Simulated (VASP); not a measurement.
# Y3Mg (Pm-3m) in VASP: single point with r2SCAN

Aim: the single point of Y3Mg with r2SCAN.

Everything below comes from runs of VASP 6.6.1. Logs are shortened: lines on timing, memory, paths and dates and some standing lists are left out, and cuts for length are marked.

## (1) The cell of the first run

The structure is cubic, space group Pm-3m (No. 221). The conventional cell has a = 4.946 Å, b = 4.946 Å, c = 4.946 Å, α = 90.00°, β = 90.00°, γ = 90.00°. Within 4.6 Å of Y (site symmetry 4/mmm) lie 8 Y at 3.50 Å and 4 Mg at 3.50 Å. Within 4.6 Å of Mg (site symmetry m-3m) lie 12 Y at 3.50 Å.

## (2) Single point, r2SCAN, collinear spin, ferromagnetic start

POSCAR

```
Y3Mg
1.0
    4.9459070000      0.0000000000      0.0000000000
    0.0000000000      4.9459070000      0.0000000000
    0.0000000000      0.0000000000      4.9459070000
Y Mg
3 1
Direct
    0.5000000000      0.5000000000      0.0000000000
    0.5000000000      0.0000000000      0.5000000000
    0.0000000000      0.5000000000      0.5000000000
    0.0000000000      0.0000000000      0.0000000000
```

INCAR.step1

```
SYSTEM = Y3Mg
PREC     = Accurate       ! precision mode
ENCUT    = 520            ! plane-wave cutoff, eV
ISMEAR   = 1              ! smearing method
SIGMA    = 0.15           ! smearing width, eV
LREAL    = .False.        ! projectors in reciprocal space
LASPH    = .True.         ! aspherical terms in the spheres
NELM     = 150            ! most SCF steps
ISPIN    = 2              ! spin polarisation
MAGMOM   = 0.49 0.49 0.49 0.1 ! initial moments
LMAXMIX  = 4              ! l up to which the mixer works
NBANDS   = 30             ! bands
GGA      = PE             ! functional
ALGO     = Normal         ! electronic algorithm
EDIFF    = 1E-4           ! SCF threshold, eV
LWAVE    = .True.         ! write WAVECAR
LCHARG   = .False.        ! write CHGCAR
```

INCAR.step2

```
SYSTEM = Y3Mg
PREC     = Accurate       ! precision mode
ENCUT    = 520            ! plane-wave cutoff, eV
EDIFF    = 1E-7           ! SCF threshold, eV
ISMEAR   = 1              ! smearing method
SIGMA    = 0.15           ! smearing width, eV
LREAL    = .False.        ! projectors in reciprocal space
LASPH    = .True.         ! aspherical terms in the spheres
NELM     = 150            ! most SCF steps
ALGO     = Normal         ! electronic algorithm
ISIF     = 2              ! what is computed and relaxed
LWAVE    = .False.        ! write WAVECAR
LCHARG   = .True.         ! write CHGCAR
ISPIN    = 2              ! spin polarisation
MAGMOM   = 0.49 0.49 0.49 0.1 ! initial moments
LORBIT   = 11             ! projections on sites
LMAXMIX  = 4              ! l up to which the mixer works
METAGGA  = R2SCAN         ! meta-GGA
LMIXTAU  = .True.       
LELF     = .True.         ! ELF
LVHAR    = .True.       
NBANDS   = 30             ! bands
ISTART   = 1
```

KPOINTS

```
regular mesh
0
Gamma
  5 5 5
  0 0 0
```

Potentials or basis: VASP PAW PBE potentials, release 64 (Y_sv, Mg).

Launch:

```console
$ cat potpaw_PBE.64/Y_sv/POTCAR potpaw_PBE.64/Mg/POTCAR > POTCAR
$ cp INCAR.step1 INCAR
$ mpirun -np 1 vasp_std > vasp.out
$ cp INCAR.step2 INCAR
$ mpirun -np 1 vasp_std > vasp.out
```

OUTCAR:

```text
SYSTEM = Y3Mg
   PREC = Accurate
   ENCUT = 520
   EDIFF = 1E-7
   ISMEAR = 1
   LREAL = .False.
   LASPH = .True.
   NELM = 150
   ISIF = 2
   ISPIN = 2
   LORBIT = 11
   METAGGA = R2SCAN
   ISTART = 1

 ion  position               nearest neighbor table
   1  0.500  0.500  0.000-   2 3.50   3 3.50   4 3.50   2 3.50   3 3.50   2 3.50   4 3.50   2 3.50
                             3 3.50   4 3.50   3 3.50   4 3.50
   2  0.500  0.000  0.500-   1 3.50   3 3.50   4 3.50   1 3.50   4 3.50   1 3.50   3 3.50   1 3.50
                             3 3.50   4 3.50   4 3.50   3 3.50
   3  0.000  0.500  0.500-   1 3.50   2 3.50   4 3.50   1 3.50   4 3.50   2 3.50   4 3.50   4 3.50
                             1 3.50   2 3.50   1 3.50   2 3.50
   4  0.000  0.000  0.000-   1 3.50   2 3.50   3 3.50   2 3.50   3 3.50   1 3.50   3 3.50   3 3.50
                             1 3.50   2 3.50   2 3.50   1 3.50

  LATTYP: Found a simple cubic cell.
 ALAT       =     4.9459070000

  Lattice vectors:

 A1 = (   4.9459070000,   0.0000000000,   0.0000000000)
 A2 = (   0.0000000000,   4.9459070000,   0.0000000000)
 A3 = (   0.0000000000,   0.0000000000,   4.9459070000)

Analysis of symmetry for initial positions (statically):
=====================================================================
 Subroutine PRICEL returns:
 Original cell was already a primitive cell.

 Routine SETGRP: Setting up the symmetry group for a
 simple cubic supercell.

 Subroutine GETGRP returns: Found 48 space group operations
 (whereof 48 operations were pure point group operations)
 out of a pool of 48 trial point group operations.

The static configuration has the point symmetry O_h .

Analysis of symmetry for dynamics (positions and initial velocities):
=====================================================================
 Subroutine PRICEL returns:
 Original cell was already a primitive cell.

 Routine SETGRP: Setting up the symmetry group for a
 simple cubic supercell.

 Subroutine GETGRP returns: Found 48 space group operations
 (whereof 48 operations were pure point group operations)
 out of a pool of 48 trial point group operations.

The dynamic configuration has the point symmetry O_h .

Analysis of structural, dynamic, and magnetic symmetry:
=====================================================================
 Subroutine PRICEL returns:
 Original cell was already a primitive cell.

 Routine SETGRP: Setting up the symmetry group for a
 simple cubic supercell.

 Subroutine GETGRP returns: Found 48 space group operations
 (whereof 48 operations were pure point group operations)
 out of a pool of 48 trial point group operations.

The overall configuration has the point symmetry O_h .

 Subroutine INISYM returns: Found 48 space group operations
 (whereof 48 operations are pure point group operations),
 and found     1 'primitive' translations

----------------------------------------------------------------------------------------

                                     Primitive cell

  volume of cell :     120.9868

  direct lattice vectors                    reciprocal lattice vectors
     4.945907000  0.000000000  0.000000000     0.202187384  0.000000000  0.000000000
     0.000000000  4.945907000  0.000000000     0.000000000  0.202187384  0.000000000
     0.000000000  0.000000000  4.945907000     0.000000000  0.000000000  0.202187384

  length of vectors
     4.945907000  4.945907000  4.945907000     0.202187384  0.202187384  0.202187384

  position of ions in fractional coordinates (direct lattice)
     0.500000000  0.500000000  0.000000000
     0.500000000  0.000000000  0.500000000
     0.000000000  0.500000000  0.500000000
     0.000000000  0.000000000  0.000000000

  ion indices of the primitive-cell ions
   primitive index   ion index
                 1           1
                 2           2
                 3           3
                 4           4

[... 26 lines left out ...]
 Following reciprocal coordinates:
            Coordinates               Weight
  0.000000  0.000000  0.000000      1.000000
  0.200000  0.000000  0.000000      6.000000
  0.400000  0.000000  0.000000      6.000000
  0.200000  0.200000  0.000000     12.000000
  0.400000  0.200000  0.000000     24.000000
  0.400000  0.400000  0.000000     12.000000
  0.200000  0.200000  0.200000      8.000000
  0.400000  0.200000  0.200000     24.000000
  0.400000  0.400000  0.200000     24.000000
  0.400000  0.400000  0.400000      8.000000
   k-points           NKPTS =     10   k-points in BZ     NKDIM =     10   number of bands    NBANDS=     30
   number of dos      NEDOS =    301   number of ions     NIONS =      4
   total plane-waves  NPLWV =  64000
   dimension x,y,z NGX =    40 NGY =   40 NGZ =   40
   dimension x,y,z NGXF=    80 NGYF=   80 NGZF=   80
   ions per type =               3   1
   NGX,Y,Z   is equivalent  to a cutoff of  13.45, 13.45, 13.45 a.u.
   NGXF,Y,Z  is equivalent  to a cutoff of  26.89, 26.89, 26.89 a.u.
 SYSTEM =  Y3Mg
   PREC   = accura    normal or accurate (medium, high low for compatibility)
   ISTART =      1    job   : 0-new  1-cont  2-samecut
   ICHARG =      0    charge: 1-file 2-atom 10-const
   ISPIN  =      2    spin polarized calculation?
   LNONCOLLINEAR =      F non collinear calculations
   LSORBIT =      F    spin-orbit coupling
   LASPH  =      T    aspherical Exc in radial PAW
   ENCUT  =  520.0 eV  38.22 Ry    6.18 a.u.   9.20  9.20  9.20*2*pi/ulx,y,z
   NELM   =    150;   NELMIN=  2; NELMDL=  0     # of ELM steps
   EDIFF  = 0.1E-06   stopping-criterion for ELM
   LREAL  =      F    real-space projection
   EDIFFG = 0.1E-05   stopping-criterion for IOM
   NSW    =      0    number of steps for IOM
   IBRION =     -1    ionic relax: 0-MD 1-quasi-New 2-CG
   NFREE  =      0    steps in history (QN), initial steepest desc. (CG)
   ISIF   =      2    stress and relaxation
   ISYM   =      2    0-nonsym 1-usesym 2-fastsym
   POTIM  = 0.5000    time-step for ionic-motion
   TEBEG  =    0.0;   TEEND  =   0.0 temperature during run
   PSTRESS=    0.0 pullay stress
   NELECT =      35.0000    total number of electrons
   NUPDOWN=      -1.0000    fix difference up-down
   EMIN   =  10.00;   EMAX   =-10.00  energy-range for DOS
   EFERMI =   0.00;   METHOD = LEGACY
   ISMEAR =     1;   SIGMA  =   0.15  broadening in eV -4-tet -1-fermi 0-gaus
   EFERMI_NEDOS =   21; number of points for ismear=-14 and -15
   IALGO  =     38    algorithm
   IMIX   =      4    mixing-type and parameters
     AMIX     =   0.40;   BMIX     =  1.00
     AMIX_MAG =   1.60;   BMIX_MAG =  1.00
  volume/ion in A,a.u.               =      30.25       204.11
  Fermi-wavevector in a.u.,A,eV,Ry     =   1.082725  2.046054 15.950025  1.172294
  Thomas-Fermi vector in A             =   2.218774
   LORBIT       =     11    0 simple, 1 ext, 2 COOP (PROOUT), +10 PAW based schemes
   METAGGA = R2SCAN    functional components
   LHFCALC =     F    Hartree Fock is set to
   AEXX    =    0.0000 exact exchange contribution
   IVDW    =     0    specifies the selected vdW correction
   LEPSILON=     F    determine dielectric tensor
   LRPA    =     F    only Hartree local field effects (RPA)
 spin polarized calculation
 Methfessel and Paxton  Order N= 1 SIGMA  =   0.15
  energy-cutoff  :      520.00
  volume of cell :      120.99
 maximum number of plane-waves:      3282
 NGX is ok and might be reduce to    40
   NGX = 19   NGY = 19   NGZ = 19

 number of electron      34.9999998 magnetization       0.3373038

 Free energy of the ion-electron system (eV)
  ---------------------------------------------------
  ext. energy  EPLUGINS =         0.00000000
  ---------------------------------------------------
  free energy    TOTEN  =       -64.90109460 eV

  energy without entropy =      -64.90256091  energy(sigma->0) =      -64.90158337

 E-fermi :   2.9062     XC(G=0):  -9.8768

 val. band max:        2.8969989978   @ k =   0.4000   0.2000   0.2000
 cond. band min:       2.9248245233   @ k =   0.4000   0.0000   0.0000
 fundamental gap:      0.0278255255
 Fermi energy:         2.9062422684

 spin component 1

 k-point     1 :       0.0000    0.0000    0.0000
  band No.  band energies     occupation
      1     -41.4561      1.00000
      2     -41.3615      1.00000
      3     -41.3615      1.00000
      4     -21.0173      1.00000
      5     -21.0173      1.00000
      6     -21.0173      1.00000
[... 309 lines left out ...]
     28       6.6333      0.00000
     29       8.4459      0.00000
 Fermi energy:         2.9062422684

 spin component 2

 k-point     1 :       0.0000    0.0000    0.0000
  band No.  band energies     occupation
      1     -41.4179      1.00000
      2     -41.3256      1.00000
      3     -41.3256      1.00000
      4     -20.9603      1.00000
      5     -20.9603      1.00000
      6     -20.9603      1.00000
[... 309 lines left out ...]
     28       6.6638      0.00000
     29       8.5046      0.00000
 [bands above 29 left out]

------------------------ aborting loop because EDIFF is reached ----------------------------------------

  FORCE on cell =-STRESS in cart. coord.  units (eV):
  Direction    XX          YY          ZZ          XY          YZ          ZX
  --------------------------------------------------------------------------------------
  -------------------------------------------------------------------------------------
  Total        0.3458322      0.3458322      0.3458322      0.0000000      0.0000000      0.0000000
  in kB        4.5797117      4.5797117      4.5797117      0.0000000      0.0000000      0.0000000
  external PRESSURE =       4.5797117 kB  Pullay stress =       0.0000000 kB

 VOLUME and BASIS-vectors are now :
 -----------------------------------------------------------------------------
  energy-cutoff  :      520.00
  volume of cell :      120.99
      direct lattice vectors                 reciprocal lattice vectors
     4.945907000  0.000000000  0.000000000     0.202187384  0.000000000  0.000000000
     0.000000000  4.945907000  0.000000000     0.000000000  0.202187384  0.000000000
     0.000000000  0.000000000  4.945907000     0.000000000  0.000000000  0.202187384

 POSITION                                       TOTAL-FORCE (eV/Angst)
 -----------------------------------------------------------------------------------
      2.47295      2.47295      0.00000         0.000000      0.000000      0.000000
      2.47295      0.00000      2.47295         0.000000      0.000000      0.000000
      0.00000      2.47295      2.47295         0.000000      0.000000      0.000000
      0.00000      0.00000      0.00000         0.000000      0.000000      0.000000
 -----------------------------------------------------------------------------------
    total drift:                               -0.000000     -0.000000     -0.000000

  FREE ENERGIE OF THE ION-ELECTRON SYSTEM (eV)
  ---------------------------------------------------
  free  energy   TOTEN  =       -64.9010945983 eV

  energy  without entropy=      -64.9025609050  energy(sigma->0) =      -64.90158337

 total charge

# of ion       s       p       d       f       tot
--------------------------------------------------
    1        2.260   6.255   0.891   0.007   9.414
    2        2.260   6.255   0.891   0.007   9.414
    3        2.260   6.255   0.891   0.007   9.414
    4        0.193   0.148   0.008   0.000   0.349
--------------------------------------------------
tot          6.973  18.914   2.682   0.022  28.591

 magnetization (x)

# of ion       s       p       d       f       tot
--------------------------------------------------
    1        0.006   0.017   0.052   0.000   0.075
    2        0.006   0.017   0.052   0.000   0.075
    3        0.006   0.017   0.052   0.000   0.075
    4       -0.001  -0.001   0.000   0.000  -0.002
--------------------------------------------------
tot          0.015   0.049   0.157   0.001   0.223
```

Wall time 4.7 min (1 thread of Intel Xeon Platinum 8488C (Sapphire Rapids), shared host); peak memory 0.35 GiB.

What came out:

```
Free energy                                           : -64.9011 eV
Pressure                                              : 0.5 GPa
Net moment                                            : 0.34 μB per cell
Site moments                                          : Y +0.07; Mg -0.00 μB
Valence electrons inside the program's atomic spheres : Y 9.41; Mg 0.35
```

Levels at points of the mesh, in eV from the Fermi level:
Spin up:
```tsv
k point	band 14	band 15	band 16	band 17	band 18	band 19	band 20	band 21	band 22	band 23
(0.00, 0.00, 0.00)	-2.45	-0.82	-0.82	-0.42	-0.42	-0.42	1.47	1.47	1.47	3.10
```
Spin down:
| k point | band 13 | band 14 | band 15 | band 16 | band 17 | band 18 | band 19 | band 20 | band 21 | band 22 |
| --- | --- | --- | --- | --- | --- | --- | --- | --- | --- | --- |
| (0.00, 0.00, 0.00) | -5.31 | -2.40 | -0.82 | -0.82 | -0.23 | -0.23 | -0.23 | 1.57 | 1.57 | 1.57 |

Caveat: the PAW data sets were made with another functional, which shifts forces and pressure a little.
